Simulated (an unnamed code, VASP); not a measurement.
# Cross-check of BP between VASP and the unnamed code, part 2 of 2

One calculation is typed for both programs; each brings its own data sets. How far apart do they land? The cell is taken from a series of runs on this material, whose earlier steps may have relaxed, scaled, displaced or heated it; both programs get it as it stands.

VASP 6.6.1 and the unnamed code.

So far. Step 5 (unnamed code: single point, LDA, pair 2): The run ends at a pressure of 22.53 GPa.

### 6. VASP: single point, LDA, pair 2 (continued)

Level of this step: LDA; plane waves and PAW (B, P) (VASP).

Numbers of over 12 decimals in the logs are rounded to 6 here.

Parts of OUTCAR (step 6):

```text
  Total        2.8045656      2.8045656      2.8045656      0.0000000     -0.0000000      0.0000000
  in kB      220.5391262    220.5391262    220.5391262      0.0000000     -0.0000000      0.0000000
  external PRESSURE =     220.5391262 kB  Pullay stress =       0.0000000 kB

 POSITION                                       TOTAL-FORCE (eV/Angst)
 -----------------------------------------------------------------------------------
      0.00000      0.00000      0.00000        -0.000000     -0.000000     -0.000000
      3.25171      3.25171      3.25171         0.000000      0.000000      0.000000
 -----------------------------------------------------------------------------------
    total drift:                               -0.000000     -0.000000     -0.000000

  FREE ENERGIE OF THE ION-ELECTRON SYSTEM (eV)
  ---------------------------------------------------
  free  energy   TOTEN  =       -14.2618164967 eV

  energy  without entropy=      -14.2618164967  energy(sigma->0) =      -14.26181650

[... 1 part as in an earlier step ...]

[... 2 further parts left out ...]
[key lines of the parts left out:]
E-fermi :   9.6183
```

The run ends at a pressure of 22.05 GPa.

### 7. Side by side

The two programs side by side:

```
              quantity  unnamed  VASP  difference
        pressure (GPa)   22.53  22.05       +0.47
gap on the k mesh (eV)   1.006  1.011      -0.004
```

A gap on the mesh is an upper bound, since the band edges may lie between its points.

### 8. VASP: single point, LDA, pair 3

With cell and atoms fixed, the geometry can't cause a difference; cores, projectors, grids and the points listed under the comparison can. The cell compared in this pair holds 22.19 Å³, against 20.37 Å³ for the pair before.

INCAR

```
SYSTEM = BP
PREC = Accurate
ENCUT = 500
EDIFF = 1E-06
NELM = 120
ISMEAR = 0
SIGMA = 0.02
LREAL = .FALSE.
ALGO = Normal
GGA = PW92
NBANDS = 10
LORBIT = 11
LWAVE = .FALSE.
LCHARG = .FALSE.
ISIF = 2
LASPH = .TRUE.
GGA_COMPAT = .FALSE.
EFERMI = MIDGAP
```

POSCAR

```
BP
1.0
    0.0000000000      2.2302216813      2.2302216813
    2.2302216813      0.0000000000      2.2302216813
    2.2302216813      2.2302216813      0.0000000000
B P
1 1
Direct
    0.0000000000      0.0000000000      0.0000000000
    0.7500000000      0.7500000000      0.7500000000
```

KPOINTS

```
Automatic mesh
0
Gamma
12 12 12
0 0 0
```

The projector-augmented-wave data sets are B and P (LDA family, release 64).

The run is started by

```console
> mpirun -np 1 vasp_std
```

Log:

```text
[... set-up lines as in an earlier step ...]
 entering main loop
       N       E                     dE             d eps       ncg     rms          rms(c)
DAV:   1     0.720558481460E+01    0.72056E+01   -0.39015E+03  1448   0.694E+02
DAV:   2    -0.148459145334E+02   -0.22051E+02   -0.20870E+02  2106   0.112E+02
DAV:   3    -0.153483523696E+02   -0.50244E+00   -0.50156E+00  1786   0.156E+01
DAV:   4    -0.153500921829E+02   -0.17398E-02   -0.17395E-02  1810   0.103E+00
[...]
DAV:  10    -0.143994481425E+02    0.44049E-05   -0.13978E-04  1610   0.714E-02    0.352E-02
DAV:  11    -0.143994499227E+02   -0.17803E-05   -0.65816E-06  1732   0.139E-02    0.387E-02
DAV:  12    -0.143994496247E+02    0.29807E-06   -0.17619E-06   884   0.626E-03
   1 F= -.14399450E+02 E0= -.14399450E+02  d E =0.000000E+00
```

Hardware: 1 MPI rank of Intel Xeon Platinum 8488C (Sapphire Rapids), shared host.

Parts of OUTCAR (step 8):

```text
  Total        0.4640128      0.4640128      0.4640128      0.0000000      0.0000000     -0.0000000
  in kB       33.5093873     33.5093873     33.5093873      0.0000000      0.0000000     -0.0000000
  external PRESSURE =      33.5093873 kB  Pullay stress =       0.0000000 kB

 POSITION                                       TOTAL-FORCE (eV/Angst)
 -----------------------------------------------------------------------------------
      0.00000      0.00000      0.00000         0.000000      0.000000      0.000000
      3.34533      3.34533      3.34533        -0.000000     -0.000000     -0.000000
 -----------------------------------------------------------------------------------
    total drift:                                0.000000      0.000000     -0.000000

  FREE ENERGIE OF THE ION-ELECTRON SYSTEM (eV)
  ---------------------------------------------------
  free  energy   TOTEN  =       -14.3994496247 eV

  energy  without entropy=      -14.3994496247  energy(sigma->0) =      -14.39944962

[... 1 part as in an earlier step ...]

[... 2 further parts left out ...]
[key lines of the parts left out:]
E-fermi :   8.5957
```

The run ends at a pressure of 3.35 GPa.

### 9. The unnamed code: single point, LDA, pair 3

The same cell, functional (in two slightly different forms), mesh and smearing now go to the unnamed code, which takes its cutoff from its data sets.

The cell is taken from a series of runs on this material, whose earlier steps may have relaxed, scaled, displaced or heated it; both programs get it as it stands.

input.yaml

```yaml
crystal:
  lattice:
    - [0.0, 2.2302216813, 2.2302216813]
    - [2.2302216813, 0.0, 2.2302216813]
    - [2.2302216813, 2.2302216813, 0.0]
  atoms:
    - { symbol: B, position: [0.0, 0.0, 0.0] }
    - { symbol: P, position: [0.75, 0.75, 0.75] }
kpoints:
  mp_grid: { grid: [12, 12, 12] }
hamiltonian:
  xc: lda
  pseudopotentials: { kind: paw, paw: { folder: soft_1 }, xc_functional: pbe }
scf:
  occupations: { method: gaussian, width: 0.02 }
output:
  forces: true
  stress: true
  eigenvalues: true
```

The run is started by

```console
> dft run input.yaml --threads 4 --pin off --max-ram 10240MiB --backend cpu --events-out ev --progress --plain --runs-dir out
```

Log:

```text
[...]
Crystal: 2 atoms, lattice volume = 22.186 Å³
Basis set: ecut = 420 eV, 411 PW (Γ)
Bands: 8, of which v1, the nominal top of the filled ones, is band 4 counted from 1 (3 counted from 0)
Symmetry: 24 space group operations
[...]
k-points: 72 of 1728 (time reversal used)
[...]
Free energy (F): -876.632278 eV
[...]
Internal energy: -876.632278 eV  (E = F + TS)
E sigma→0 (E₀):  -876.632278 eV
Fermi energy:    10.306593 eV
[...]
--- Stress (GPa, compression-positive) ---
        3.686509      -0.000000      -0.000000
        0.000000       3.686509       0.000000
       -0.000000       0.000000       3.686509
  P = ⅓ Tr σ = 3.6865 GPa (36.865 kbar)
--- Band table (eV; the first three rows and the last of 72) ---
[...]
[key lines of the parts left out:]
SCF converged after 7 iterations
```

Elapsed: 0.69 s, on 4 threads of Arm Neoverse V1, shared host; peak memory 0.27 GiB.

The run ends at a pressure of 3.69 GPa.

### 10. Comparison

Compared:

```
              quantity  unnamed  VASP  difference
        pressure (GPa)    3.69   3.35       +0.34
gap on the k mesh (eV)   1.118  1.123      -0.005
```

A gap on the mesh is an upper bound, since the band edges may lie between its points.

### 11. Results

```yaml
difference_in_gap_on_the_k_mesh_single_point_lda_pair_1: -0.0045 eV
difference_in_gap_on_the_k_mesh_single_point_lda_pair_2: -0.0045 eV
difference_in_gap_on_the_k_mesh_single_point_lda_pair_3: -0.0051 eV
```

What this shows: The difference in gap on the k mesh is -0.0051 eV (single point, LDA, pair 3), within the 0.08 eV picked in this series as the mark of a large difference. 5 further pairs of this series are not shown here. Such differences can come from data sets, numerical settings and the points named under the comparisons, not from the functional's error against experiment.

[Lines on the potential files, build, host, timing and source positions are cut from VASP's logs without a mark.]

[Logs are printed without paths, hosts, clocks, repeated set-up lines and the standing remarks that a program may print on its own settings, such as how far it seeks lower states.]

[Hosts, paths, dates, database ids (printed as entryN), source tags and the programs' standing remarks are cut or masked in the printed files.]

[VASP runs that did not converge can be left out without a line of their own.]
